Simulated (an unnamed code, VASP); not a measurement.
# Cross-check of TiCo between VASP and the unnamed code, part 2 of 2

One calculation is typed for both programs; each brings its own data sets. How far apart do they land? The cell is taken from a series of runs on this material, whose earlier steps may have relaxed, scaled, displaced or heated it; both programs get it as it stands.

VASP 6.6.1 and the unnamed code.

So far. Step 2 (unnamed code: single point, PBE, pair 1): The run ends at a pressure of 2.58 GPa.

### Step 5. The unnamed code: single point, PBE, pair 2

Level of this step: the unnamed code beside VASP: Kohn-Sham DFT, plane waves, PBE (unnamed code).

A single point takes one fixed geometry, so differences don't come from the geometry; what else differs is listed under the comparison. The cell compared in this pair holds 27.41 Å³, against 26.21 Å³ for the pair before.

The cell is taken from a series of runs on this material, whose earlier steps may have relaxed, scaled, displaced or heated it; both programs get it as it stands.

Contents of input.yaml:

```yaml
crystal:
  lattice:
    - [3.0150272004, 0.0, 0.0]
    - [0.0, 3.0150272004, 0.0]
    - [0.0, 0.0, 3.0150272004]
  atoms:
    - { symbol: Ti, position: [0.0, 0.0, 0.0] }
    - { symbol: Co, position: [0.5, 0.5, 0.5], spin: 1.07 }
kpoints:
  mp_grid: { grid: [16, 16, 16] }
hamiltonian:
  xc: pbe
scf:
  occupations: { method: gaussian, width: 0.15 }
  lower_state_search: "off"
output:
  forces: true
  stress: true
  eigenvalues: true
  populations: true
magnetization:
  spin_polarized: true
```

Run with:

```console
> dft run input.yaml --threads 8 --pin off --max-ram 16384MiB --backend cpu --events-out ev --progress --plain --runs-dir out
```

Numbers of over 12 decimals in the logs are rounded to 6 here.

The log of the run:

```text
[...]
Crystal: 2 atoms, lattice volume = 27.408 Å³
Basis set: ecut = 420 eV, 515 PW (Γ), exchange–correlation on 48×48×48 points (8 copies of the dense FFT grid, shifted against one another)
Bands: 20, of which v1, the nominal top of the filled ones, is band 15 counted from 1 (14 counted from 0)
Symmetry: 48 space group operations
[...]
k-point 2 ↑: bands = [... 11 lower, 14.2093, 14.2093, 14.2767, 16.4245, 16.5893, 18.3079, 18.3079, 18.6240, ... 1 higher]
  k-point 164 ↓: bands = [... 11 lower, 14.0495, 14.0495, 14.0495, 16.2063, 16.2063, 19.1030, 19.1030, 22.9849, ... 1 higher]
--- Löwdin populations: 2 sites ---
  site symbol       q [e]    m [muB]
     0     Ti     11.8217    -0.0811
     1     Co     16.8090     1.0140
  spilling = 0.012732 (of n_electrons = 29.000000)
[key lines of the parts left out:]
SCF converged after 22 iterations
Magnetization: 0.8860 μB (14.9430 up, 14.0570 down)
Free energy (F): -7626.621600 eV
Fermi energy:    16.077118 eV
P = ⅓ Tr σ = -4.6211 GPa (-46.211 kbar)
```

Elapsed: 3.7 s, on 8 threads of Arm Neoverse V1, shared host; peak memory 0.48 GiB.

The run ends at a pressure of -4.62 GPa.

### Step 6. VASP: single point, PBE, pair 2

The same cell, functional, mesh and smearing now go to VASP, with its own data sets.

Contents of INCAR:

```
SYSTEM = TiCo
PREC = Accurate
ENCUT = 600
EDIFF = 1E-06
NELM = 200
ISMEAR = 0
SIGMA = 0.15
LREAL = .FALSE.
ALGO = Normal
GGA = PE
NBANDS = 18
ISPIN = 2
MAGMOM = -0.06 1.03
LASPH = .TRUE.
LMAXMIX = 4
LORBIT = 11
LWAVE = .FALSE.
LCHARG = .FALSE.
ISIF = 2
GGA_COMPAT = .FALSE.
KPAR = 2
```

Contents of POSCAR:

```
TiCo
1.0
    3.0150272004      0.0000000000      0.0000000000
    0.0000000000      3.0150272004      0.0000000000
    0.0000000000      0.0000000000      3.0150272004
Ti Co
1 1
Direct
    0.0000000000      0.0000000000      0.0000000000
    0.5000000000      0.5000000000      0.5000000000
```

Contents of KPOINTS:

```
Automatic mesh
0
Gamma
16 16 16
0 0 0
```

The projector-augmented-wave data sets are Ti_sv and Co (PBE family, release 64).

Run with:

```console
> mpirun -np 2 vasp_std
```

The log of the run:

```text
[... set-up lines as in an earlier step ...]
 entering main loop
       N       E                     dE             d eps       ncg     rms          rms(c)
DAV:   1     0.166861546313E+03    0.16686E+03   -0.11039E+04 11944   0.160E+03
DAV:   2    -0.810977291077E+01   -0.17497E+03   -0.16957E+03 12052   0.360E+02
DAV:   3    -0.177355562838E+02   -0.96258E+01   -0.94765E+01 15712   0.906E+01
DAV:   4    -0.180096778792E+02   -0.27412E+00   -0.27277E+00 14492   0.131E+01
[...]
DAV:  15    -0.156713641482E+02    0.14893E-03   -0.47972E-04 18060   0.186E-01    0.468E-02
DAV:  16    -0.156713895190E+02   -0.25371E-04   -0.15104E-04 16508   0.109E-01    0.923E-03
DAV:  17    -0.156713898812E+02   -0.36217E-06   -0.67044E-06 14644   0.235E-02
   1 F= -.15671390E+02 E0= -.15662520E+02  d E =-.177397E-01  mag=     0.8782
```

Parts of OUTCAR (step 6):

```text
  Total       -0.8683558     -0.8683558     -0.8683558     -0.0000000      0.0000000      0.0000000
  in kB      -50.7615183    -50.7615183    -50.7615183     -0.0000000      0.0000000      0.0000000
  external PRESSURE =     -50.7615183 kB  Pullay stress =       0.0000000 kB

 POSITION                                       TOTAL-FORCE (eV/Angst)
 -----------------------------------------------------------------------------------
      0.00000      0.00000      0.00000         0.000000      0.000000      0.000000
      1.50751      1.50751      1.50751         0.000000      0.000000      0.000000
 -----------------------------------------------------------------------------------
    total drift:                                0.000000      0.000000     -0.000000

  FREE ENERGIE OF THE ION-ELECTRON SYSTEM (eV)
  ---------------------------------------------------
  free  energy   TOTEN  =       -15.6713898812 eV

  energy  without entropy=      -15.6536502184  energy(sigma->0) =      -15.66252005

 magnetization (x)
# of ion       s       p       d       tot
------------------------------------------
    1       -0.003  -0.014  -0.038  -0.055
    2        0.029  -0.007   0.972   0.994
--------------------------------------------------
tot          0.026  -0.021   0.934   0.939

[... 1 part as in an earlier step ...]

[... 2 further parts left out ...]
[key lines of the parts left out:]
E-fermi :   9.5451
```

The run ends at a pressure of -5.08 GPa.

### Step 7. Differences

What differs besides the data sets and the points named for the pairs above, as far as they apply: the data sets hold 29 valence electrons in the unnamed code (on its default PAW (the set named soft_2) files) and 21 in VASP. Total energies have different zeros and are not compared.

Both answers:

| quantity | unnamed code | VASP | difference |
| --- | --- | --- | --- |
| pressure (GPa) | -4.62 | -5.08 | +0.46 |
| total moment (μB) | 0.89 | 0.88 | +0.01 |
| moment on Co2 (μB) | 1.03 | 0.99 | +0.03 |
| moment on Ti1 (μB) | -0.06 | -0.06 | 0.00 |

### Step 8. The unnamed code: single point, PBE, pair 3

With cell and atoms fixed, the geometry can't cause a difference; cores, projectors, grids and the points listed under the comparison can. The cell compared in this pair holds 27.94 Å³, against 27.41 Å³ for the pair before.

The cell is taken from a series of runs on this material, whose earlier steps may have relaxed, scaled, displaced or heated it; both programs get it as it stands.

Changes to input.yaml since step 5:

```diff
@@ -2,5 +2,5 @@
   lattice:
-    - [3.0150272004, 0.0, 0.0]
-    - [0.0, 3.0150272004, 0.0]
-    - [0.0, 0.0, 3.0150272004]
+    - [3.0344169757, 0.0, 0.0]
+    - [0.0, 3.0344169757, 0.0]
+    - [0.0, 0.0, 3.0344169757]
   atoms:
```

Run with:

```console
> dft run input.yaml --threads 8 --pin off --max-ram 16384MiB --backend cpu --events-out ev --progress --plain --runs-dir out
```

The log of the run:

```text
[...]
Crystal: 2 atoms, lattice volume = 27.940 Å³
Basis set: ecut = 420 eV, 515 PW (Γ), exchange–correlation on 48×48×48 points (8 copies of the dense FFT grid, shifted against one another)
Bands: 20, of which v1, the nominal top of the filled ones, is band 15 counted from 1 (14 counted from 0)
Symmetry: 48 space group operations
[...]
k-point 2 ↑: bands = [... 11 lower, 13.8628, 13.8628, 13.9284, 16.0488, 16.2052, 17.8931, 17.8931, 18.1996, ... 1 higher]
  k-point 164 ↓: bands = [... 11 lower, 13.7315, 13.7315, 13.7315, 15.8675, 15.8675, 18.6534, 18.6534, 22.4697, ... 1 higher]
--- Löwdin populations: 2 sites ---
  site symbol       q [e]    m [muB]
     0     Ti     11.8163    -0.1030
     1     Co     16.8090     1.0460
  spilling = 0.012922 (of n_electrons = 29.000000)
[key lines of the parts left out:]
SCF converged after 20 iterations
Magnetization: 0.8928 μB (14.9464 up, 14.0536 down)
Free energy (F): -7626.601673 eV
Fermi energy:    15.708590 eV
P = ⅓ Tr σ = -7.3270 GPa (-73.270 kbar)
```

The job ended after 3.3 s (8 threads of Arm Neoverse V1, shared host; peak memory 0.48 GiB).

The run ends at a pressure of -7.33 GPa.

### Step 9. VASP: single point, PBE, pair 3

The same cell, functional, mesh and smearing now go to VASP, with its own data sets.

Changes to INCAR since step 6:

```diff
@@ -12,3 +12,3 @@
 ISPIN = 2
-MAGMOM = -0.06 1.03
+MAGMOM = -0.07 1.06
 LASPH = .TRUE.
```

Contents of POSCAR:

```
TiCo
1.0
    3.0344169757      0.0000000000      0.0000000000
    0.0000000000      3.0344169757      0.0000000000
    0.0000000000      0.0000000000      3.0344169757
Ti Co
1 1
Direct
    0.0000000000      0.0000000000      0.0000000000
    0.5000000000      0.5000000000      0.5000000000
```

KPOINTS is that of step 6.

Run with:

```console
> mpirun -np 2 vasp_std
```

The log of the run:

```text
[... set-up lines as in an earlier step ...]
 entering main loop
       N       E                     dE             d eps       ncg     rms          rms(c)
DAV:   1     0.166620432628E+03    0.16662E+03   -0.11073E+04 11912   0.160E+03
DAV:   2    -0.807120247891E+01   -0.17469E+03   -0.16937E+03 12042   0.358E+02
DAV:   3    -0.177566326795E+02   -0.96854E+01   -0.95435E+01 15806   0.909E+01
DAV:   4    -0.180268840220E+02   -0.27025E+00   -0.26890E+00 14542   0.129E+01
[...]
DAV:  15    -0.156503700135E+02    0.21582E-03   -0.90373E-04 18270   0.239E-01    0.469E-02
DAV:  16    -0.156503972541E+02   -0.27241E-04   -0.12558E-04 15822   0.114E-01    0.952E-03
DAV:  17    -0.156503971867E+02    0.67379E-07   -0.48894E-06 12814   0.215E-02
   1 F= -.15650397E+02 E0= -.15641770E+02  d E =-.172546E-01  mag=     0.8881
```

OUTCAR, selected parts (step 9):

```text
  Total       -1.3363093     -1.3363093     -1.3363093     -0.0000000      0.0000000      0.0000000
  in kB      -76.6287597    -76.6287597    -76.6287597     -0.0000000      0.0000000      0.0000000
  external PRESSURE =     -76.6287597 kB  Pullay stress =       0.0000000 kB

 POSITION                                       TOTAL-FORCE (eV/Angst)
 -----------------------------------------------------------------------------------
      0.00000      0.00000      0.00000         0.000000      0.000000      0.000000
      1.51721      1.51721      1.51721         0.000000      0.000000      0.000000
 -----------------------------------------------------------------------------------
    total drift:                                0.000000      0.000000     -0.000000

  FREE ENERGIE OF THE ION-ELECTRON SYSTEM (eV)
  ---------------------------------------------------
  free  energy   TOTEN  =       -15.6503971867 eV

  energy  without entropy=      -15.6331425858  energy(sigma->0) =      -15.64176989

 magnetization (x)
# of ion       s       p       d       tot
------------------------------------------
    1       -0.003  -0.015  -0.052  -0.070
    2        0.029  -0.007   1.005   1.027
--------------------------------------------------
tot          0.026  -0.022   0.953   0.957

[... 1 part as in an earlier step ...]

[... 2 further parts left out ...]
[key lines of the parts left out:]
E-fermi :   9.3018
```

The run ends at a pressure of -7.66 GPa.

### Step 10. Differences

What differs besides the data sets and the points named for the pairs above, as far as they apply: the data sets hold 29 valence electrons in the unnamed code (on its default PAW (the set named soft_2) files) and 21 in VASP. Total energies have different zeros and are not compared.

Compared:

| quantity | unnamed code | VASP | difference |
| --- | --- | --- | --- |
| pressure (GPa) | -7.33 | -7.66 | +0.34 |
| total moment (μB) | 0.89 | 0.89 | 0.00 |
| moment on Co2 (μB) | 1.06 | 1.03 | +0.03 |
| moment on Ti1 (μB) | -0.07 | -0.07 | 0.00 |

### Step 11. Summary of results

```
difference in total moment (single point, PBE, pair 1) : 0.020 μB
difference in pressure (single point, PBE, pair 1)     : 0.62 GPa
difference in total moment (single point, PBE, pair 2) : 0.0078 μB
difference in total moment (single point, PBE, pair 3) : 0.0047 μB
```

In words: The difference in pressure is 0.62 GPa (single point, PBE, pair 1), within the 1 GPa picked in this series as the mark of a large difference. The data sets hold unlike numbers of valence electrons (29 in the unnamed code and 21 in VASP), so part of the differences may come from the potentials. 2 further pairs of this series are not shown here. Such differences can come from data sets, numerical settings and the points named under the comparisons, not from the functional's error against experiment.

[Lines on the potential files, build, host, timing and source positions are cut from VASP's logs without a mark.]

[Logs are printed without paths, hosts, clocks, repeated set-up lines and the standing remarks that a program may print on its own settings, such as how far it seeks lower states.]

[Hosts, paths, dates, database ids (printed as entryN), source tags and the programs' standing remarks are cut or masked in the printed files.]

[VASP runs that did not converge can be left out without a line of their own.]
